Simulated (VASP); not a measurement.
# TbAgS2 (P-4m2) in VASP: notebook

TbAgS2 is run at these levels: PBE; tasks: single point, relaxation of cell and atoms.

All numbers are computed with VASP 6.6.1; they aren't measurements. Logs are shortened: lines on timing, memory, paths and dates and some standing lists are left out, and cuts for length are marked.

**1. The cell of the first run**

The structure is tetragonal, space group P-4m2 (No. 115). The conventional cell has a = 4.119 Å, b = 4.119 Å, c = 5.817 Å, α = 90.00°, β = 90.00°, γ = 90.00°. Within 3.3 Å of Tb (site symmetry -4m2) lie 4 S at 2.48 Å. Ag (site symmetry -4m2) has 4 S at 2.56 Å within 3.4 Å. Within 3.3 Å of S (site symmetry 2mm) lie 2 Tb at 2.48 Å and 2 Ag at 2.56 Å.

The cell was generated, and may not be a known phase.

**2. Single point, PBE**

Contents of INCAR:

```
  PREC = Accurate
  ENCUT = 500
  EDIFF = 1E-6
  ISMEAR = 0
  SIGMA = 0.1
  LREAL = F
  LASPH = T
  NELM = 200
  ALGO = Normal
  ISIF = 2
  LWAVE = F
  LCHARG = F
  GGA = PE
  NBANDS = 24
  GGA_COMPAT = F
  LMAXMIX = 6
```

Contents of KPOINTS:

```
regular mesh
0
Gamma
  4 4 4
```

Contents of POSCAR:

```
TbAgS2
1.0
    4.1186919100      0.0000000000      0.0000000000
    0.0000000000      4.1186919100      0.0000000000
    0.0000000000      0.0000000000      5.8169544100
Tb Ag S
1 1 2
Direct
    0.5000000000      0.5000000000      0.0000000000
    0.0000000000      0.0000000000      0.5000000000
    0.5000000000      0.0000000000      0.7621787800
    0.0000000000      0.5000000000      0.2378212200
```

Potentials or basis: VASP PAW PBE potentials, release 64 (Tb_3, Ag, S), 4f in core.

Launch:

```sh
$ cat potpaw_PBE.64/Tb_3/POTCAR potpaw_PBE.64/Ag/POTCAR potpaw_PBE.64/S/POTCAR > POTCAR
$ mpirun -np 1 vasp_std > vasp.out
```

OUTCAR:

```text
PREC = Accurate
   ENCUT = 500
   EDIFF = 1E-6
   ISMEAR = 0
   LREAL = F
   LASPH = T
   NELM = 200
   ISIF = 2
   GGA = PE

 ion  position               nearest neighbor table
   1  0.500  0.500  0.000-   3 2.48   4 2.48   3 2.48   4 2.48
   2  0.000  0.000  0.500-   3 2.56   4 2.56   4 2.56   3 2.56
   3  0.500  0.000  0.762-   1 2.48   1 2.48   2 2.56   2 2.56
   4  0.000  0.500  0.238-   1 2.48   1 2.48   2 2.56   2 2.56

  LATTYP: Found a simple tetragonal cell.
 ALAT       =     4.1186919100
 C/A-ratio  =     1.4123305499

  Lattice vectors:

 A1 = (   4.1186919100,   0.0000000000,   0.0000000000)
 A2 = (   0.0000000000,   4.1186919100,   0.0000000000)
 A3 = (   0.0000000000,   0.0000000000,   5.8169544100)

Analysis of symmetry for initial positions (statically):
=====================================================================
 Subroutine PRICEL returns:
 Original cell was already a primitive cell.

 Routine SETGRP: Setting up the symmetry group for a
 simple tetragonal supercell.

 Subroutine GETGRP returns: Found  8 space group operations
 (whereof  8 operations were pure point group operations)
 out of a pool of 16 trial point group operations.

The static configuration has the point symmetry D_2d.

Analysis of symmetry for dynamics (positions and initial velocities):
=====================================================================
 Subroutine PRICEL returns:
 Original cell was already a primitive cell.

 Routine SETGRP: Setting up the symmetry group for a
 simple tetragonal supercell.

 Subroutine GETGRP returns: Found  8 space group operations
 (whereof  8 operations were pure point group operations)
 out of a pool of 16 trial point group operations.

The dynamic configuration has the point symmetry D_2d.

 Subroutine INISYM returns: Found  8 space group operations
 (whereof  8 operations are pure point group operations),
 and found     1 'primitive' translations

----------------------------------------------------------------------------------------

                                     Primitive cell

  volume of cell :      98.6766

  direct lattice vectors                    reciprocal lattice vectors
     4.118691910  0.000000000  0.000000000     0.242795534  0.000000000  0.000000000
     0.000000000  4.118691910  0.000000000     0.000000000  0.242795534  0.000000000
     0.000000000  0.000000000  5.816954410     0.000000000  0.000000000  0.171911267

  length of vectors
     4.118691910  4.118691910  5.816954410     0.242795534  0.242795534  0.171911267

  position of ions in fractional coordinates (direct lattice)
     0.500000000  0.500000000  0.000000000
     0.000000000  0.000000000  0.500000000
     0.500000000  0.000000000  0.762178780
     0.000000000  0.500000000  0.237821220

  ion indices of the primitive-cell ions
   primitive index   ion index
                 1           1
                 2           2
                 3           3
                 4           4

----------------------------------------------------------------------------------------

 KPOINTS: regular mesh

Automatic generation of k-mesh.
 Grid dimensions read from file:
 generate k-points for:    4    4    4

 Generating k-lattice:

  Cartesian coordinates                     Fractional coordinates (reciprocal lattice)
     0.060698883  0.000000000  0.000000000     0.250000000  0.000000000  0.000000000
     0.000000000  0.060698883  0.000000000     0.000000000  0.250000000  0.000000000
     0.000000000  0.000000000  0.042977817     0.000000000  0.000000000  0.250000000

  Length of vectors
     0.060698883  0.060698883  0.042977817

  Shift w.r.t. Gamma in fractional coordinates (k-lattice)
     0.000000000  0.000000000  0.000000000

 Subroutine IBZKPT returns following result:
 ===========================================

 Found     18 irreducible k-points:

 Following reciprocal coordinates:
            Coordinates               Weight
  0.000000  0.000000  0.000000      1.000000
  0.250000  0.000000  0.000000      4.000000
  0.500000  0.000000  0.000000      2.000000
  0.250000  0.250000  0.000000      4.000000
  0.500000  0.250000  0.000000      4.000000
  0.500000  0.500000  0.000000      1.000000
[... 10 lines left out ...]
  0.500000  0.250000  0.500000      4.000000
  0.500000  0.500000  0.500000      1.000000
   k-points           NKPTS =     18   k-points in BZ     NKDIM =     18   number of bands    NBANDS=     24
   number of dos      NEDOS =    301   number of ions     NIONS =      4
   total plane-waves  NPLWV =  37800
   dimension x,y,z NGX =    30 NGY =   30 NGZ =   42
   dimension x,y,z NGXF=    60 NGYF=   60 NGZF=   84
   ions per type =               1   1   2
   NGX,Y,Z   is equivalent  to a cutoff of  12.11, 12.11, 12.00 a.u.
   NGXF,Y,Z  is equivalent  to a cutoff of  24.22, 24.22, 24.01 a.u.
 SYSTEM =  unknown system
   PREC   = accura    normal or accurate (medium, high low for compatibility)
   ISTART =      0    job   : 0-new  1-cont  2-samecut
   ICHARG =      2    charge: 1-file 2-atom 10-const
   ISPIN  =      1    spin polarized calculation?
   LNONCOLLINEAR =      F non collinear calculations
   LSORBIT =      F    spin-orbit coupling
   LASPH  =      T    aspherical Exc in radial PAW
   ENCUT  =  500.0 eV  36.75 Ry    6.06 a.u.   7.51  7.51 10.61*2*pi/ulx,y,z
   NELM   =    200;   NELMIN=  2; NELMDL= -5     # of ELM steps
   EDIFF  = 0.1E-05   stopping-criterion for ELM
   LREAL  =      F    real-space projection
   EDIFFG = 0.1E-04   stopping-criterion for IOM
   NSW    =      0    number of steps for IOM
   IBRION =     -1    ionic relax: 0-MD 1-quasi-New 2-CG
   NFREE  =      0    steps in history (QN), initial steepest desc. (CG)
   ISIF   =      2    stress and relaxation
   ISYM   =      2    0-nonsym 1-usesym 2-fastsym
   POTIM  = 0.5000    time-step for ionic-motion
   TEBEG  =    0.0;   TEEND  =   0.0 temperature during run
   PSTRESS=    0.0 pullay stress
   NELECT =      32.0000    total number of electrons
   NUPDOWN=      -1.0000    fix difference up-down
   EMIN   =  10.00;   EMAX   =-10.00  energy-range for DOS
   EFERMI =   0.00;   METHOD = LEGACY
   ISMEAR =     0;   SIGMA  =   0.10  broadening in eV -4-tet -1-fermi 0-gaus
   EFERMI_NEDOS =   21; number of points for ismear=-14 and -15
   IALGO  =     38    algorithm
   IMIX   =      4    mixing-type and parameters
     AMIX     =   0.40;   BMIX     =  1.00
     AMIX_MAG =   1.60;   BMIX_MAG =  1.00
  volume/ion in A,a.u.               =      24.67       166.48
  Fermi-wavevector in a.u.,A,eV,Ry     =   1.124743  2.125457 17.212015  1.265047
  Thomas-Fermi vector in A             =   2.261417
   LORBIT       =      0    0 simple, 1 ext, 2 COOP (PROOUT), +10 PAW based schemes
   GGA     = PE    functional components
   LHFCALC =     F    Hartree Fock is set to
   AEXX    =    0.0000 exact exchange contribution
   IVDW    =     0    specifies the selected vdW correction
   LEPSILON=     F    determine dielectric tensor
   LRPA    =     F    only Hartree local field effects (RPA)
 non-spin polarized calculation
 Gauss-broadening in eV      SIGMA  =   0.10
  energy-cutoff  :      500.00
  volume of cell :       98.68
 maximum number of plane-waves:      2566
   NGX = 15   NGY = 15   NGZ = 21

 number of electron      32.0000008 magnetization

 Free energy of the ion-electron system (eV)
  ---------------------------------------------------
  ext. energy  EPLUGINS =         0.00000000
  ---------------------------------------------------
  free energy    TOTEN  =       -19.79484869 eV

  energy without entropy =      -19.79484869  energy(sigma->0) =      -19.79484869

 E-fermi :   3.6438     XC(G=0):  -9.3193

 val. band max:        3.1883393308   @ k =   0.0000   0.0000   0.5000
 cond. band min:       4.9155055818   @ k =   0.0000   0.0000   0.0000
 fundamental gap:      1.7271662511
 Fermi energy:         3.6438361841

 k-point     1 :       0.0000    0.0000    0.0000
  band No.  band energies     occupation
      1     -18.4909      2.00000
      2     -18.3333      2.00000
      3     -18.3333      2.00000
      4      -9.2118      2.00000
      5      -8.3812      2.00000
      6      -1.1534      2.00000
[... 16 lines left out ...]
     23      11.3420      0.00000
     24      11.8072      0.00000

 k-point     2 :       0.2500    0.0000    0.0000
  band No.  band energies     occupation
      1     -18.4919      2.00000
      2     -18.4218      2.00000
      3     -18.3280      2.00000
      4      -8.9753      2.00000
      5      -8.3837      2.00000
      6      -1.0093      2.00000
[... 16 lines left out ...]
     23      10.0543      0.00000
     24      10.7917      0.00000

 k-point     3 :       0.5000    0.0000    0.0000
  band No.  band energies     occupation
      1     -18.5528      2.00000
      2     -18.4467      2.00000
      3     -18.3227      2.00000
      4      -8.6574      2.00000
      5      -8.4738      2.00000
      6      -0.8248      2.00000
[... 16 lines left out ...]
     23       9.0823      0.00000
     24      10.4520      0.00000

 k-point     4 :       0.2500    0.2500    0.0000
  band No.  band energies     occupation
      1     -18.4888      2.00000
      2     -18.4405      2.00000
      3     -18.3945      2.00000
      4      -8.7659      2.00000
      5      -8.3566      2.00000
      6      -1.1582      2.00000
[... 16 lines left out ...]
     23      10.8227      0.00000
     24      11.4331      0.00000

 k-point     5 :       0.5000    0.2500    0.0000
  band No.  band energies     occupation
      1     -18.5454      2.00000
      2     -18.4620      2.00000
      3     -18.3948      2.00000
      4      -8.4890      2.00000
      5      -8.4041      2.00000
      6      -1.1709      2.00000
[... 289 lines left out ...]
 k-point    16 :       0.2500    0.2500    0.5000
  band No.  band energies     occupation
      1     -18.4903      2.00000
      2     -18.4399      2.00000
      3     -18.3951      2.00000
      4      -8.6302      2.00000
      5      -8.4903      2.00000
      6      -0.7908      2.00000
[... 16 lines left out ...]
     23      10.2151      0.00000
     24      10.4756      0.00000

 k-point    17 :       0.5000    0.2500    0.5000
  band No.  band energies     occupation
      1     -18.5449      2.00000
      2     -18.4627      2.00000
      3     -18.3956      2.00000
      4      -8.4836      2.00000
      5      -8.4130      2.00000
      6      -0.7916      2.00000
[... 16 lines left out ...]
     23      10.2337      0.00000
     24      11.2081      0.00000

 k-point    18 :       0.5000    0.5000    0.5000
  band No.  band energies     occupation
      1     -18.5378      2.00000
      2     -18.5378      2.00000
      3     -18.4042      2.00000
      4      -8.3370      2.00000
      5      -8.3370      2.00000
      6      -0.8147      2.00000
[... 16 lines left out ...]
     23      10.1460      0.00000
     24      10.1460      0.00000

------------------------ aborting loop because EDIFF is reached ----------------------------------------

  FORCE on cell =-STRESS in cart. coord.  units (eV):
  Direction    XX          YY          ZZ          XY          YZ          ZX
  --------------------------------------------------------------------------------------
  -------------------------------------------------------------------------------------
  Total        6.0104636      6.0104636      4.7269940      0.0000000      0.0000000      0.0000000
  in kB       97.5897663     97.5897663     76.7505258      0.0000000      0.0000000      0.0000000
  external PRESSURE =      90.6433528 kB  Pullay stress =       0.0000000 kB

 VOLUME and BASIS-vectors are now :
 -----------------------------------------------------------------------------
  energy-cutoff  :      500.00
  volume of cell :       98.68
      direct lattice vectors                 reciprocal lattice vectors
     4.118691910  0.000000000  0.000000000     0.242795534  0.000000000  0.000000000
     0.000000000  4.118691910  0.000000000     0.000000000  0.242795534  0.000000000
     0.000000000  0.000000000  5.816954410     0.000000000  0.000000000  0.171911267

 POSITION                                       TOTAL-FORCE (eV/Angst)
 -----------------------------------------------------------------------------------
      2.05935      2.05935      0.00000         0.000000     -0.000000     -0.000000
      0.00000      0.00000      2.90848         0.000000      0.000000     -0.000000
      2.05935      0.00000      4.43356         0.000000     -0.000000     -1.588512
      0.00000      2.05935      1.38340         0.000000      0.000000      1.588512
 -----------------------------------------------------------------------------------
    total drift:                                0.000000      0.000000     -0.000000

  FREE ENERGIE OF THE ION-ELECTRON SYSTEM (eV)
  ---------------------------------------------------
  free  energy   TOTEN  =       -19.7948486857 eV

  energy  without entropy=      -19.7948486857  energy(sigma->0) =      -19.79484869
```

Run time: 64 s. Hardware: 1 thread of Intel Xeon 8259CL, shared host; peak memory 0.21 GiB.

Results:

| Quantity | Value |
| --- | --- |
| Free energy | -19.7948 eV |
| Pressure | 9.1 GPa |
| Largest force | 1.589 eV/Å |
| Band gap on the k mesh | 1.73 eV (least direct gap 2.23 eV) |

Forces on the atoms (eV/Å):
```
Tb   0.000  0.000  0.000
Ag   0.000  0.000  0.000
S    0.000  0.000 -1.589
S    0.000  0.000  1.589
```

Levels at points of the mesh, in eV from the valence-band top:
| k point | band 12 | band 13 | band 14 | band 15 | band 16 | band 17 | band 18 | band 19 | band 20 | band 21 |
| --- | --- | --- | --- | --- | --- | --- | --- | --- | --- | --- |
| (0.00, 0.00, 0.00) | -2.22 | -2.22 | -1.46 | -0.50 | -0.50 | 1.73 | 3.36 | 3.59 | 3.94 | 6.71 |
| (0.50, 0.00, 0.00) | -2.81 | -1.88 | -1.40 | -0.90 | -0.85 | 3.40 | 3.91 | 4.24 | 4.39 | 4.94 |
| (0.50, 0.50, 0.00) | -1.91 | -1.70 | -1.52 | -1.52 | -1.45 | 2.25 | 2.25 | 2.41 | 4.03 | 5.03 |
| (0.00, 0.00, 0.50) | -2.64 | -2.64 | -1.37 | 0.00 | 0.00 | 3.38 | 3.91 | 4.12 | 4.14 | 4.71 |
| (0.50, 0.00, 0.50) | -2.82 | -1.77 | -1.54 | -0.66 | -0.58 | 3.23 | 3.57 | 3.58 | 4.58 | 5.19 |
| (0.50, 0.50, 0.50) | -2.46 | -2.38 | -1.59 | -1.59 | -1.26 | 2.75 | 2.75 | 4.26 | 4.39 | 4.51 |

Caveat: the cell stands under pressure; spin-orbit coupling is left out, which moves the levels of the heavy elements; the 4f electrons are frozen in the core, so they carry no moment and show no levels; forces of over 1 eV/Å act on the atoms, so gaps and moduli don't describe the material at rest.

(Part 1 of 2 ends here.)
